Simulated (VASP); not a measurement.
# SrSO4 (F-43m) in VASP: further runs

One crystal, SrSO4, is run at these levels: PBEsol; tasks: single point.

Program: VASP 6.6.1. These are calculated values, not measurements. Logs are shortened: lines on timing, memory, paths and dates and some standing lists are left out, and cuts for length are marked.

## Step 1: Starting point

Symmetry: F-43m, No. 216, cubic system. The conventional cell has a = 6.647 Å, b = 6.647 Å, c = 6.647 Å, α = 90.00°, β = 90.00°, γ = 90.00°. Sr (site symmetry -43m) has 12 O at 2.75 Å as nearest neighbours. Around S (site symmetry -43m) lie 4 O at 1.46 Å. O (site symmetry 3m) is surrounded by 1 S at 1.46 Å.

The cell comes from a database or a generator and needn't be the stable form of this composition.

## Step 2: Single point, PBEsol

The input, INCAR:

```
SYSTEM = SrSO4
ALGO = Normal ; EDIFF = 1E-7
ENCUT = 520 ; GGA = PS
ISIF = 2 ; ISMEAR = 0
LASPH = .True. ; LCHARG = .True.
LELF = .True. ; LREAL = .False.
LVHAR = .True. ; LWAVE = .False.
NBANDS = 29 ; NELM = 80
PREC = Accurate ; SIGMA = 0.01
```

The input, KPOINTS:

```
k-points
0
Gamma
  6 6 6
  0 0 0
```

The input, POSCAR:

```
SrSO4
1.0
    0.0000000000      3.3235555157      3.3235555157
    3.3235555157      0.0000000000      3.3235555157
    3.3235555157      3.3235555157      0.0000000000
Sr S O
1 1 4
Direct
    0.5000000000      0.5000000000      0.5000000000
    0.0000000000      0.0000000000      0.0000000000
    0.8735757723      0.8735757723      0.8735757723
    0.3792726830      0.8735757723      0.8735757723
    0.8735757723      0.3792726830      0.8735757723
    0.8735757723      0.8735757723      0.3792726830
```

Potentials or basis: VASP PAW PBE potentials, release 64 (Sr_sv, S, O).

The run is started by

```
$ cat potpaw_PBE.64/Sr_sv/POTCAR potpaw_PBE.64/S/POTCAR potpaw_PBE.64/O/POTCAR > POTCAR
$ mpirun -np 1 vasp_std > vasp.out
```

OUTCAR:

```text
SYSTEM = SrSO4
   EDIFF = 1E-7
   ENCUT = 520
   GGA = PS
   ISIF = 2
   ISMEAR = 0
   LASPH = .True.
   LREAL = .False.
   NELM = 80
   PREC = Accurate

 ion  position               nearest neighbor table
   1  0.500  0.500  0.500-   4 2.75   5 2.75   6 2.75   3 2.75   3 2.75   3 2.75   4 2.75   4 2.75
                             6 2.75   5 2.75   5 2.75   6 2.75   2 3.32   2 3.32   2 3.32   2 3.32
   2  0.000  0.000  0.000-   4 1.46   5 1.46   6 1.46   3 1.46   1 3.32   1 3.32   1 3.32   1 3.32
                             1 3.32   1 3.32
   3  0.874  0.874  0.874-   2 1.46   1 2.75   1 2.75   1 2.75
   4  0.379  0.874  0.874-   2 1.46   1 2.75   1 2.75   1 2.75
   5  0.874  0.379  0.874-   2 1.46   1 2.75   1 2.75   1 2.75
   6  0.874  0.874  0.379-   2 1.46   1 2.75   1 2.75   1 2.75

  LATTYP: Found a face centered cubic cell.
 ALAT       =     6.6471110314

  Lattice vectors:

 A1 = (   0.0000000000,   3.3235555157,   3.3235555157)
 A2 = (   3.3235555157,   0.0000000000,   3.3235555157)
 A3 = (   3.3235555157,   3.3235555157,   0.0000000000)

Analysis of symmetry for initial positions (statically):
=====================================================================
 Subroutine PRICEL returns:
 Original cell was already a primitive cell.

 Routine SETGRP: Setting up the symmetry group for a
 face centered cubic supercell.

 Subroutine GETGRP returns: Found 24 space group operations
 (whereof 24 operations were pure point group operations)
 out of a pool of 48 trial point group operations.

The static configuration has the point symmetry T_d .

Analysis of symmetry for dynamics (positions and initial velocities):
=====================================================================
 Subroutine PRICEL returns:
 Original cell was already a primitive cell.

 Routine SETGRP: Setting up the symmetry group for a
 face centered cubic supercell.

 Subroutine GETGRP returns: Found 24 space group operations
 (whereof 24 operations were pure point group operations)
 out of a pool of 48 trial point group operations.

The dynamic configuration has the point symmetry T_d .

 Subroutine INISYM returns: Found 24 space group operations
 (whereof 24 operations are pure point group operations),
 and found     1 'primitive' translations

[... 94 lines left out ...]
   LREAL  =      F    real-space projection
   EDIFFG = 0.1E-05   stopping-criterion for IOM
   NSW    =      0    number of steps for IOM
   IBRION =     -1    ionic relax: 0-MD 1-quasi-New 2-CG
   NFREE  =      0    steps in history (QN), initial steepest desc. (CG)
   ISIF   =      2    stress and relaxation
   ISYM   =      2    0-nonsym 1-usesym 2-fastsym
   POTIM  = 0.5000    time-step for ionic-motion
   TEBEG  =    0.0;   TEEND  =   0.0 temperature during run
   PSTRESS=    0.0 pullay stress
   NELECT =      40.0000    total number of electrons
   NUPDOWN=      -1.0000    fix difference up-down
   EMIN   =  10.00;   EMAX   =-10.00  energy-range for DOS
   EFERMI =   0.00;   METHOD = LEGACY
   ISMEAR =     0;   SIGMA  =   0.01  broadening in eV -4-tet -1-fermi 0-gaus
   EFERMI_NEDOS =   21; number of points for ismear=-14 and -15
   IALGO  =     38    algorithm
   IMIX   =      4    mixing-type and parameters
     AMIX     =   0.40;   BMIX     =  1.00
     AMIX_MAG =   1.60;   BMIX_MAG =  1.00
  volume/ion in A,a.u.               =      12.24        82.58
  Fermi-wavevector in a.u.,A,eV,Ry     =   1.337053  2.526663 24.323274  1.787710
  Thomas-Fermi vector in A             =   2.465632
   LORBIT       =      0    0 simple, 1 ext, 2 COOP (PROOUT), +10 PAW based schemes
   GGA     = PS    functional components
   LHFCALC =     F    Hartree Fock is set to
   AEXX    =    0.0000 exact exchange contribution
   IVDW    =     0    specifies the selected vdW correction
   LEPSILON=     F    determine dielectric tensor
   LRPA    =     F    only Hartree local field effects (RPA)
 non-spin polarized calculation
 Gauss-broadening in eV      SIGMA  =   0.01
  energy-cutoff  :      520.00
  volume of cell :       73.42
 maximum number of plane-waves:      2006
   NGX = 17   NGY = 17   NGZ = 17

 number of electron      39.9999995 magnetization

 Free energy of the ion-electron system (eV)
  ---------------------------------------------------
  ext. energy  EPLUGINS =         0.00000000
  ---------------------------------------------------
  free energy    TOTEN  =       -38.61548303 eV

  energy without entropy =      -38.61548303  energy(sigma->0) =      -38.61548303

 E-fermi :   3.1431     XC(G=0): -10.3534

 val. band max:        3.0529088710   @ k =   0.5000   0.0000   0.0000
 cond. band min:       7.1403632691   @ k =   0.0000   0.0000   0.0000
 fundamental gap:      4.0874543982
 Fermi energy:         3.1431356334

 k-point     1 :       0.0000    0.0000    0.0000
  band No.  band energies     occupation
      1     -30.1001      2.00000
      2     -20.9883      2.00000
      3     -16.1504      2.00000
      4     -16.1504      2.00000
      5     -16.1504      2.00000
      6     -12.1134      2.00000
[... 501 lines left out ...]
     28      13.2532      0.00000
     29      13.2769      0.00000

------------------------ aborting loop because EDIFF is reached ----------------------------------------

  FORCE on cell =-STRESS in cart. coord.  units (eV):
  Direction    XX          YY          ZZ          XY          YZ          ZX
  --------------------------------------------------------------------------------------
  -------------------------------------------------------------------------------------
  Total        8.8120471      8.8120471      8.8120471     -0.0000000      0.0000000     -0.0000000
  in kB      192.2864068    192.2864068    192.2864068     -0.0000000      0.0000000     -0.0000000
  external PRESSURE =     192.2864068 kB  Pullay stress =       0.0000000 kB

 VOLUME and BASIS-vectors are now :
 -----------------------------------------------------------------------------
  energy-cutoff  :      520.00
  volume of cell :       73.42
      direct lattice vectors                 reciprocal lattice vectors
     0.000000000  3.323555516  3.323555516    -0.150441296  0.150441296  0.150441296
     3.323555516  0.000000000  3.323555516     0.150441296 -0.150441296  0.150441296
     3.323555516  3.323555516  0.000000000     0.150441296  0.150441296 -0.150441296

 POSITION                                       TOTAL-FORCE (eV/Angst)
 -----------------------------------------------------------------------------------
      3.32356      3.32356      3.32356        -0.000000     -0.000000     -0.000000
      0.00000      0.00000      0.00000        -0.000000     -0.000000     -0.000000
      5.80676      5.80676      5.80676         0.116003      0.116003      0.116003
      5.80676      4.16391      4.16391         0.116003     -0.116003     -0.116003
      4.16391      5.80676      4.16391        -0.116003      0.116003     -0.116003
      4.16391      4.16391      5.80676        -0.116003     -0.116003      0.116003
 -----------------------------------------------------------------------------------
    total drift:                                0.000001      0.000001     -0.000000

  FREE ENERGIE OF THE ION-ELECTRON SYSTEM (eV)
  ---------------------------------------------------
  free  energy   TOTEN  =       -38.6154830281 eV

  energy  without entropy=      -38.6154830281  energy(sigma->0) =      -38.61548303
```

OSZICAR:

```text
N       E                     dE             d eps       ncg     rms          rms(c)
DAV:   1     0.237935033645E+03    0.23794E+03   -0.21985E+04   928   0.132E+03
DAV:   2    -0.299442596925E+02   -0.26788E+03   -0.26059E+03  1173   0.310E+02
DAV:   3    -0.437455189238E+02   -0.13801E+02   -0.13729E+02  1358   0.682E+01
DAV:   4    -0.440723232148E+02   -0.32680E+00   -0.32641E+00  1467   0.789E+00
DAV:   5    -0.440776702670E+02   -0.53471E-02   -0.53468E-02  1204   0.777E-01    0.501E+01
DAV:   6    -0.386389192184E+02    0.54388E+01   -0.18770E+01  1026   0.242E+01    0.272E+01
DAV:   7    -0.386344963971E+02    0.44228E-02   -0.15093E+00  1262   0.675E+00    0.110E+01
DAV:   8    -0.386095007543E+02    0.24996E-01   -0.17313E-01  1241   0.259E+00    0.800E-01
DAV:   9    -0.386099745618E+02   -0.47381E-03   -0.27289E-02  1094   0.989E-01    0.268E-01
DAV:  10    -0.386138641155E+02   -0.38896E-02   -0.34883E-03  1190   0.304E-01    0.134E-01
DAV:  11    -0.386153726209E+02   -0.15085E-02   -0.12619E-03  1099   0.170E-01    0.392E-02
DAV:  12    -0.386154615503E+02   -0.88929E-04   -0.99558E-05  1219   0.497E-02    0.320E-02
DAV:  13    -0.386154809636E+02   -0.19413E-04   -0.15624E-05  1203   0.176E-02    0.117E-02
DAV:  14    -0.386154828698E+02   -0.19062E-05   -0.28965E-06  1182   0.844E-03    0.503E-03
DAV:  15    -0.386154830243E+02   -0.15453E-06   -0.23899E-07   979   0.268E-03    0.191E-03
DAV:  16    -0.386154830281E+02   -0.37571E-08   -0.25038E-08   907   0.909E-04
   1 F= -.38615483E+02 E0= -.38615483E+02  d E =-.461086E-39
```

It took 18 s on 1 thread of Intel Xeon 6975P-C (Granite Rapids), shared host; peak memory 0.21 GiB.

What came out:

- Free energy: -38.6155 eV
- Pressure: 19.2 GPa
- Largest force: 0.201 eV/Å
- Band gap on the k mesh: 4.09 eV, indirect (least direct gap 4.11 eV)

Forces in eV/Å, atoms in the order of the input:
```
Sr   0.000  0.000  0.000
S    0.000  0.000  0.000
O    0.116  0.116  0.116
O    0.116 -0.116 -0.116
O   -0.116  0.116 -0.116
O   -0.116 -0.116  0.116
```

Caveat: so large a pressure means that the cell lies far from this level's equilibrium, or that cutoff or potentials fall short; the potentials were made for another functional, which shifts forces and pressure.

## Step 3: Single point, PBEsol

This run uses another cell than the first one, of 13.22 Å³/atom, 1.080 times its volume.

The input, INCAR:

```
SYSTEM = SrSO4
ALGO = Normal
EDIFF = 1E-6
ENCUT = 520
GGA = PS
ISIF = 2
ISMEAR = 0
LASPH = .TRUE.
LCHARG = .FALSE.
LREAL = .FALSE.
LWAVE = .FALSE.
NBANDS = 29
NELM = 80
PREC = Accurate
SIGMA = 0.01
```

The input, KPOINTS:

```
k-points
0
G
  6 6 6
  0 0 0
```

The input, POSCAR:

```
SrSO4
1.0
    0.0000000000      3.4104439052      3.4104439052
    3.4104439052      0.0000000000      3.4104439052
    3.4104439052      3.4104439052      0.0000000000
Sr S O
1 1 4
Direct
    0.5000000000      0.5000000000      0.5000000000
    0.0000000000      0.0000000000      0.0000000000
    0.8756960161      0.8756960161      0.8756960161
    0.3729119516      0.8756960161      0.8756960161
    0.8756960161      0.3729119516      0.8756960161
    0.8756960161      0.8756960161      0.3729119516
```

Potentials or basis: VASP PAW PBE potentials, release 64 (Sr_sv, S, O).

The run is started by

```
$ cat potpaw_PBE.64/Sr_sv/POTCAR potpaw_PBE.64/S/POTCAR potpaw_PBE.64/O/POTCAR > POTCAR
$ mpirun -np 1 vasp_std > vasp.out
```

Run time: 16 s. Hardware: 1 thread of Intel Xeon 6975P-C (Granite Rapids), shared host; peak memory 0.21 GiB.

Results (log left out):

* Free energy: -39.1582 eV
* Pressure: 9.4 GPa
* Largest force: 0.157 eV/Å
* Band gap on the k mesh: 4.05 eV, indirect (least direct gap 4.06 eV)

Forces in eV/Å, atoms in the order of the input:
```
Sr   0.000  0.000  0.000
S    0.000  0.000  0.000
O    0.090  0.090  0.090
O    0.090 -0.090 -0.090
O   -0.090  0.090 -0.090
O   -0.090 -0.090  0.090
```

Levels at points of the mesh, in eV from the valence-band top:
```csv
k point,band 16,band 17,band 18,band 19,band 20,band 21,band 22,band 23,band 24,band 25
"(0.00, 0.00, 0.00)",-1.63,-1.63,-0.02,-0.02,-0.02,4.05,6.94,6.94,6.94,8.63
"(0.50, 0.00, 0.00)",-2.58,-2.58,-0.92,-0.92,0.00,5.21,7.50,7.50,7.89,7.92
"(0.50, 0.50, 0.00)",-2.89,-2.89,-1.29,-0.57,-0.57,5.91,6.46,7.44,7.44,8.44
```

Caveat: the PAW data sets were made with another functional, which shifts forces and pressure a little.

(Part 1 of 2 ends here.)
